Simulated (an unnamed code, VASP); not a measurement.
# In2Se3 (P6_1): VASP beside the unnamed code, part 2 of 3

One calculation is typed for both programs; each brings its own data sets. How far apart do they land? Of the first pair: The structure shown is the start of the unnamed-code relaxation below; VASP solves that cell, so the two are compared at the walk's first step.

VASP 6.6.1 and the unnamed code.

So far: The starting structure; the unnamed code: relaxation, PBEsol.

**3. VASP: single point, PBEsol, start cell, pair 1**

Level of this step: PBEsol; plane waves and PAW (In_d, Se) (VASP).

The same cell, functional, mesh and smearing now go to VASP, with its own data sets.

Lines of VASP's logs that name or quote its potential files are left out.

INCAR

```
SYSTEM = In2Se3
PREC = Accurate
ENCUT = 400
EDIFF = 1E-06
NELM = 120
ISMEAR = -1
SIGMA = 0.01
LREAL = .FALSE.
ALGO = Normal
GGA = PS
NBANDS = 156
LORBIT = 11
LWAVE = .FALSE.
LCHARG = .FALSE.
ISIF = 2
LASPH = .TRUE.
GGA_COMPAT = .FALSE.
EFERMI = MIDGAP
KPAR = 4
```

POSCAR

```
In2Se3
1.0
    7.2735710000      0.0000000000      0.0000000000
   -3.6367850000      6.2990970000      0.0000000000
    0.0000000000      0.0000000000     19.5425400000
In Se
12 18
Direct
    0.3295276419      0.9866672328      0.0004104891
    0.0133328183      0.3428606289      0.3337438225
    0.0081916561      0.6967082169      0.4719179800
    0.9918082655      0.3032919637      0.9719179800
    0.9866671033      0.6571395517      0.8337438225
    0.3428604994      0.3295277714      0.1670771558
    0.6571394222      0.6704724092      0.6670771558
    0.6704722797      0.0133329478      0.5004104891
    0.3114835295      0.0081917856      0.6385846466
    0.3032918342      0.3114836590      0.8052513133
    0.6885163921      0.9918083950      0.1385846466
    0.6967080874      0.6885165216      0.3052513133
    0.6901158985      0.0342912410      0.6354609994
    0.6377421805      0.6676762755      0.4534988287
    0.9330514542      0.2781310754      0.8266277055
    0.9700659953      0.6377423100      0.6201654954
    0.3441751738      0.3098841526      0.3021276661
    0.0669484674      0.7218691052      0.3266277055
    0.9657088101      0.6558248773      0.9687943328
    0.6676761460      0.0299340558      0.2868321620
    0.3098840231      0.9657089396      0.1354609994
    0.2781309459      0.3450795820      0.6599610388
    0.6549204691      0.9330515837      0.9932943722
    0.3450794525      0.0669485969      0.4932943722
    0.6558247478      0.6901160280      0.8021276661
    0.3323237756      0.9700661248      0.7868321620
    0.7218689757      0.6549205986      0.1599610388
    0.3622577411      0.3323239051      0.9534988287
    0.0299339263      0.3622578706      0.1201654954
    0.0342911115      0.3441753033      0.4687943328
```

KPOINTS

```
Automatic mesh
0
Gamma
4 4 2
0 0 0
```

The projector-augmented-wave data sets are In_d and Se (PBE family, release 64).

On the command line:

```bash
> mpirun -np 4 vasp_std
```

Numbers of over 12 decimals in the logs are rounded to 6 here.

The program printed:

```text
[banner, memory and clock lines left out]
running    4 mpi-ranks, on    1 nodes
 distrk:  each k-point on    1 cores,    4 groups
 distr:  one band on    1 cores,    1 groups

 POSCAR found type information on POSCAR InSe
 POSCAR found :  2 types and      30 ions
|                                                                             |
|               ----> ADVICE to this user running VASP <----                  |
|                                                                             |
|     You have a (more or less) 'large supercell' and for larger cells it     |
|     might be more efficient to use real-space projection operators.         |
|     Therefore, try LREAL= Auto in the INCAR file.                           |
|     Mind: For very accurate calculation, you might also keep the            |
|     reciprocal projection scheme (i.e. LREAL=.FALSE.).                      |
|                                                                             |

|                                                                             |
|               ----> ADVICE to this user running VASP <----                  |
|                                                                             |
|     You enforced a specific xc type in the INCAR file but a different       |
|     [... a line on the potential file left out ...]
|     I HOPE YOU KNOW WHAT YOU ARE DOING!                                     |
|                                                                             |

 LDA part: xc-table for (Slater+PW92), standard interpolation
 POSCAR, INCAR and KPOINTS ok, starting setup
 FFT: planning ... GRIDC
 FFT: planning ... GRID_SOFT
 FFT: planning ... GRID
 WAVECAR not read
 entering main loop
       N       E                     dE             d eps       ncg     rms          rms(c)
DAV:   1     0.261103565863E+04    0.26110E+04   -0.96079E+04  2512   0.149E+03
DAV:   2     0.362058159993E+03   -0.22490E+04   -0.21859E+04  2568   0.411E+02
DAV:   3    -0.831482351529E+02   -0.44521E+03   -0.42801E+03  2912   0.203E+02
DAV:   4    -0.122664578146E+03   -0.39516E+02   -0.39001E+02  3040   0.577E+01
DAV:   5    -0.124113235410E+03   -0.14487E+01   -0.14420E+01  3112   0.111E+01    0.200E+01
DAV:   6    -0.120100597576E+03    0.40126E+01   -0.73142E+00  3312   0.230E+01    0.111E+01
DAV:   7    -0.119834828275E+03    0.26577E+00   -0.44782E+00  3728   0.835E+00    0.256E+00
DAV:   8    -0.119799722303E+03    0.35106E-01   -0.83175E-01  3520   0.527E+00    0.200E+00
DAV:   9    -0.119808765846E+03   -0.90435E-02   -0.74949E-02  3328   0.680E-01    0.120E+00
DAV:  10    -0.119803318118E+03    0.54477E-02   -0.34816E-02  3288   0.132E+00    0.465E-01
DAV:  11    -0.119804573735E+03   -0.12556E-02   -0.68067E-03  3208   0.323E-01    0.165E-01
DAV:  12    -0.119804731726E+03   -0.15799E-03   -0.41267E-04  3944   0.706E-02    0.107E-01
DAV:  13    -0.119804782032E+03   -0.50307E-04   -0.81755E-05  3136   0.298E-02    0.324E-02
DAV:  14    -0.119804790601E+03   -0.85686E-05   -0.24280E-05  3352   0.165E-02    0.158E-02
DAV:  15    -0.119804792313E+03   -0.17128E-05   -0.51230E-06  2240   0.651E-03    0.128E-02
DAV:  16    -0.119804792809E+03   -0.49576E-06   -0.11285E-06  1576   0.547E-03
   1 F= -.11980479E+03 E0= -.11980479E+03  d E =0.000000E+00
```

Hardware: 4 MPI ranks of Intel Xeon Platinum 8259CL at 2.50GHz (Skylake/Cascade Lake), shared host.

OUTCAR, selected parts (step 3):

```text
ion  position               nearest neighbor table
   1  0.330  0.987  0.000-  28 2.57  23 2.59  19 2.61  21 2.64  11 3.74
   2  0.013  0.343  0.334-  20 2.57  18 2.59  17 2.61  30 2.64   3 3.74
   3  0.008  0.697  0.472-  24 2.61  14 2.62  30 2.66  18 2.86  16 2.92   2 3.74   9 3.95  12 3.95

  LATTYP: Found a hexagonal cell.
 ALAT       =     7.2735710000
 C/A-ratio  =     2.6867875491

 Subroutine GETGRP returns: Found  6 space group operations
 (whereof  1 operations were pure point group operations)

The static configuration has the point symmetry C_1 .
 The point group associated with its full space group is C_6 .

 Found      8 irreducible k-points:

   k-points           NKPTS =      8   k-points in BZ     NKDIM =      8   number of bands    NBANDS=    156

   dimension x,y,z NGX =    48 NGY =   48 NGZ =  128
   dimension x,y,z NGXF=    96 NGYF=   96 NGZF=  256

   ENCUT  =  400.0 eV  29.40 Ry    5.42 a.u.  11.86 11.86 31.87*2*pi/ulx,y,z

   NELECT =     264.0000    total number of electrons

 k-points in reciprocal lattice and weights: Automatic mesh
   0.00000000  0.00000000  0.00000000       0.031
   0.25000000  0.00000000  0.00000000       0.188
   0.50000000  0.00000000  0.00000000       0.094
   0.25000000  0.25000000  0.00000000       0.188
   0.00000000  0.00000000  0.50000000       0.031
   0.25000000  0.00000000  0.50000000       0.188
   0.50000000  0.00000000  0.50000000       0.094
   0.25000000  0.25000000  0.50000000       0.188

 average (electrostatic) potential at core
       1 -97.8250       2 -97.8250       3 -97.7851       4 -97.7851       5 -97.8250
       6 -97.8249       7 -97.8250       8 -97.8249       9 -97.7851      10 -97.7851
      11 -97.7851      12 -97.7851      13 -54.7345      14 -54.5374      15 -54.4978
      16 -54.5374      17 -54.7345      18 -54.4978      19 -54.7345      20 -54.5374
      21 -54.7345      22 -54.4978      23 -54.4978      24 -54.4978      25 -54.7345
      26 -54.5374      27 -54.4978      28 -54.5374      29 -54.5374      30 -54.7345

 E-fermi :   3.1044

 k-point     1 :       0.0000    0.0000    0.0000
  band No.  band energies     occupation
    ...
    128       2.2842      2.00000
    129       2.4367      2.00000
    130       2.4367      2.00000
    131       2.4588      2.00000
    132       2.6013      2.00000
    133       3.6075      0.00000
    134       4.3592      0.00000
    135       4.4786      0.00000
    136       4.4786      0.00000
    137       4.6358      0.00000
    ...

 k-point     2 :       0.2500    0.0000    0.0000
  band No.  band energies     occupation
    ...
    128       2.2784      2.00000
    129       2.3524      2.00000
    130       2.3886      2.00000
    131       2.4377      2.00000
    132       2.4944      2.00000
    133       4.5512      0.00000
    134       4.6729      0.00000
    135       4.8359      0.00000
    136       4.9133      0.00000
    137       5.0162      0.00000
    ...

 k-point     3 :       0.5000    0.0000    0.0000
  band No.  band energies     occupation
    ...
    128       2.2914      2.00000
    129       2.3239      2.00000
    130       2.3422      2.00000
    131       2.3633      2.00000
    132       2.3654      2.00000
    133       4.5580      0.00000
    134       4.6440      0.00000
    135       4.8121      0.00000
    136       4.8471      0.00000
    137       4.9581      0.00000
    ...

  Total       -3.8010107     -3.8010103     -4.7172530      0.0000004      0.0000000      0.0000000
  in kB       -6.8014684     -6.8014678     -8.4409778      0.0000007      0.0000000      0.0000000
  external PRESSURE =      -7.3479713 kB  Pullay stress =       0.0000000 kB

  energy-cutoff  :      400.00
  volume of cell :      895.38
      direct lattice vectors                 reciprocal lattice vectors
     7.273571000  0.000000000  0.000000000     0.137484050  0.079376446  0.000000000
    -3.636785000  6.299097000  0.000000000     0.000000000  0.158752913  0.000000000
     0.000000000  0.000000000 19.542540000     0.000000000  0.000000000  0.051170421

 POSITION                                       TOTAL-FORCE (eV/Angst)
 -----------------------------------------------------------------------------------
     -1.19145      6.21511      0.00802         0.005481      0.033641      0.008546
     -1.14993      2.15971      6.52220        -0.031874     -0.012074      0.008546
     -2.47420      4.38863      9.22248        -0.027881     -0.004572      0.002692
      6.11098      1.91047     18.99375         0.027881      0.004572      0.002692
      4.78672      4.13939     16.29347         0.031874      0.012074      0.008546
      1.29540      2.07573      3.26511        -0.026393      0.021567      0.008546
      2.34139      4.22337     13.03638         0.026393     -0.021567      0.008546
      4.82824      0.08399      9.77929        -0.005481     -0.033641      0.008546
      2.23581      0.05160     12.47957        -0.009981     -0.026432      0.002692
      1.07322      1.96207     15.73666         0.017900     -0.021859      0.002692
      1.40098      6.24750      2.70830         0.009981      0.026432      0.002692
      2.56357      4.33703      5.96539        -0.017900      0.021859      0.002692
      4.89490      0.21600     12.41852         0.009439      0.065946      0.022985
      2.21047      4.20576      8.86252        -0.006518     -0.048189     -0.067791
      5.77511      1.75197     16.15440        -0.002936     -0.064468      0.033568
      4.73651      4.01720     12.11961         0.038474     -0.029739     -0.067791
      1.37640      1.95199      5.90434         0.052391     -0.041148      0.022985
     -2.13833      4.54712      6.38313         0.002936      0.064468      0.033568
      4.63906      4.13110     18.93270        -0.061831     -0.024799      0.022985
      4.74753      0.18856      5.60543        -0.044992     -0.018450     -0.067791
     -1.25811      6.08309      2.64725        -0.009439     -0.065946      0.022985
      0.76802      2.17369     12.89731        -0.057299     -0.029692      0.033568
      1.37030      5.87738     19.41150         0.054363     -0.034776      0.033568
      2.26648      0.42172      9.64023        -0.054363      0.034776      0.033568
      2.26038      4.34711     15.67561        -0.052391      0.041148      0.022985
     -1.11074      6.11054     15.37670         0.044992      0.018450     -0.067791
      2.86876      4.12541      3.12604         0.057299      0.029692      0.033568
      1.42632      2.09334     18.63379         0.006518      0.048189     -0.067791
     -1.09973      2.28190      2.34834        -0.038474      0.029739     -0.067791
     -1.00227      2.16799      9.16143         0.061831      0.024799      0.022985
 -----------------------------------------------------------------------------------
    total drift:                                0.004608     -0.003246     -0.000801

  FREE ENERGIE OF THE ION-ELECTRON SYSTEM (eV)
  ---------------------------------------------------
  free  energy   TOTEN  =      -119.8047928092 eV

  energy  without entropy=     -119.8047928092  energy(sigma->0) =     -119.80479281

 total charge
# of ion       s       p       d       tot
------------------------------------------
    1        0.815   0.678   9.914  11.406
    2        0.815   0.678   9.914  11.406
    3        0.794   0.619   9.914  11.327
    4        0.794   0.619   9.914  11.327
    5        0.815   0.678   9.914  11.406
    6        0.815   0.678   9.914  11.406
    7        0.815   0.678   9.914  11.406
    8        0.815   0.678   9.914  11.406
    9        0.794   0.619   9.914  11.327
   10        0.794   0.619   9.914  11.327
   11        0.794   0.619   9.914  11.327
   12        0.794   0.619   9.914  11.327
   13        1.475   2.325   0.023   3.823
   14        1.472   2.321   0.020   3.814
   15        1.476   2.317   0.021   3.814
   16        1.472   2.321   0.020   3.814
   17        1.475   2.325   0.023   3.823
   18        1.476   2.317   0.021   3.814
   19        1.475   2.325   0.023   3.823
   20        1.472   2.321   0.020   3.814
   21        1.475   2.325   0.023   3.823
   22        1.476   2.317   0.021   3.814
   23        1.476   2.317   0.021   3.814
   24        1.476   2.317   0.021   3.814
   25        1.475   2.325   0.023   3.823
   26        1.472   2.321   0.020   3.814
   27        1.476   2.317   0.021   3.814
   28        1.472   2.321   0.020   3.814
   29        1.472   2.321   0.020   3.814
   30        1.475   2.325   0.023   3.823
--------------------------------------------------
tot         36.191  49.563 119.352 205.106

[... 3 further parts left out ...]
```

The run ends at a pressure of -0.73 GPa, with forces up to 0.083 eV/Å.

**4. Comparison**

Known differences besides the potentials themselves: the data sets hold 444 valence electrons in the unnamed code (on its default PAW (the set named soft_2) files) and 264 in VASP; the cutoff is 420 eV in the unnamed code and 400 eV in VASP; the unnamed code makes its cores anew for this functional, VASP keeps those of its PBE data sets. Total energies have different zeros and are not compared.

Forces on 9 of the 30 atoms, those with the largest forces and the largest differences (eV/Å; atoms numbered as in POSCAR):

| atom | unnamed code x, y, z | VASP x, y, z |
| --- | --- | --- |
| Se14 | 0.000, -0.037, -0.066 | -0.007, -0.048, -0.068 |
| Se15 | 0.004, -0.052, 0.039 | -0.003, -0.064, 0.034 |
| Se16 | 0.032, -0.019, -0.066 | 0.038, -0.030, -0.068 |
| Se18 | -0.004, 0.052, 0.039 | 0.003, 0.064, 0.034 |
| Se20 | -0.032, -0.018, -0.066 | -0.045, -0.018, -0.068 |
| Se22 | -0.043, -0.030, 0.039 | -0.057, -0.030, 0.034 |
| Se26 | 0.032, 0.018, -0.066 | 0.045, 0.018, -0.068 |
| Se28 | 0.000, 0.037, -0.066 | 0.007, 0.048, -0.068 |
| Se29 | -0.032, 0.019, -0.066 | -0.038, 0.030, -0.068 |

The forces differ by 6.6 meV/Å r.m.s., which is 18.3 % of the r.m.s. force of 0.036 eV/Å (both taken over all components).

**5. The unnamed code: relaxation, PBEsol**

This run makes the geometry at which the two programs are then compared. The cell compared in this pair holds 859.19 Å³, against 895.38 Å³ for the pair before.

The structure compared here is the end of the unnamed-code relaxation.

This is the run of step 2 again, met here at its other cell.

[end of part 2 of 3]

[Lines on the potential files, build, host, timing and source positions are cut from VASP's logs without a mark.]

[Logs are printed without paths, hosts, clocks, repeated set-up lines and the standing remarks that a program may print on its own settings, such as how far it seeks lower states.]

[Hosts, paths, dates, database ids (printed as entryN), source tags and the programs' standing remarks are cut or masked in the printed files.]

[VASP runs that did not converge can be left out without a line of their own.]
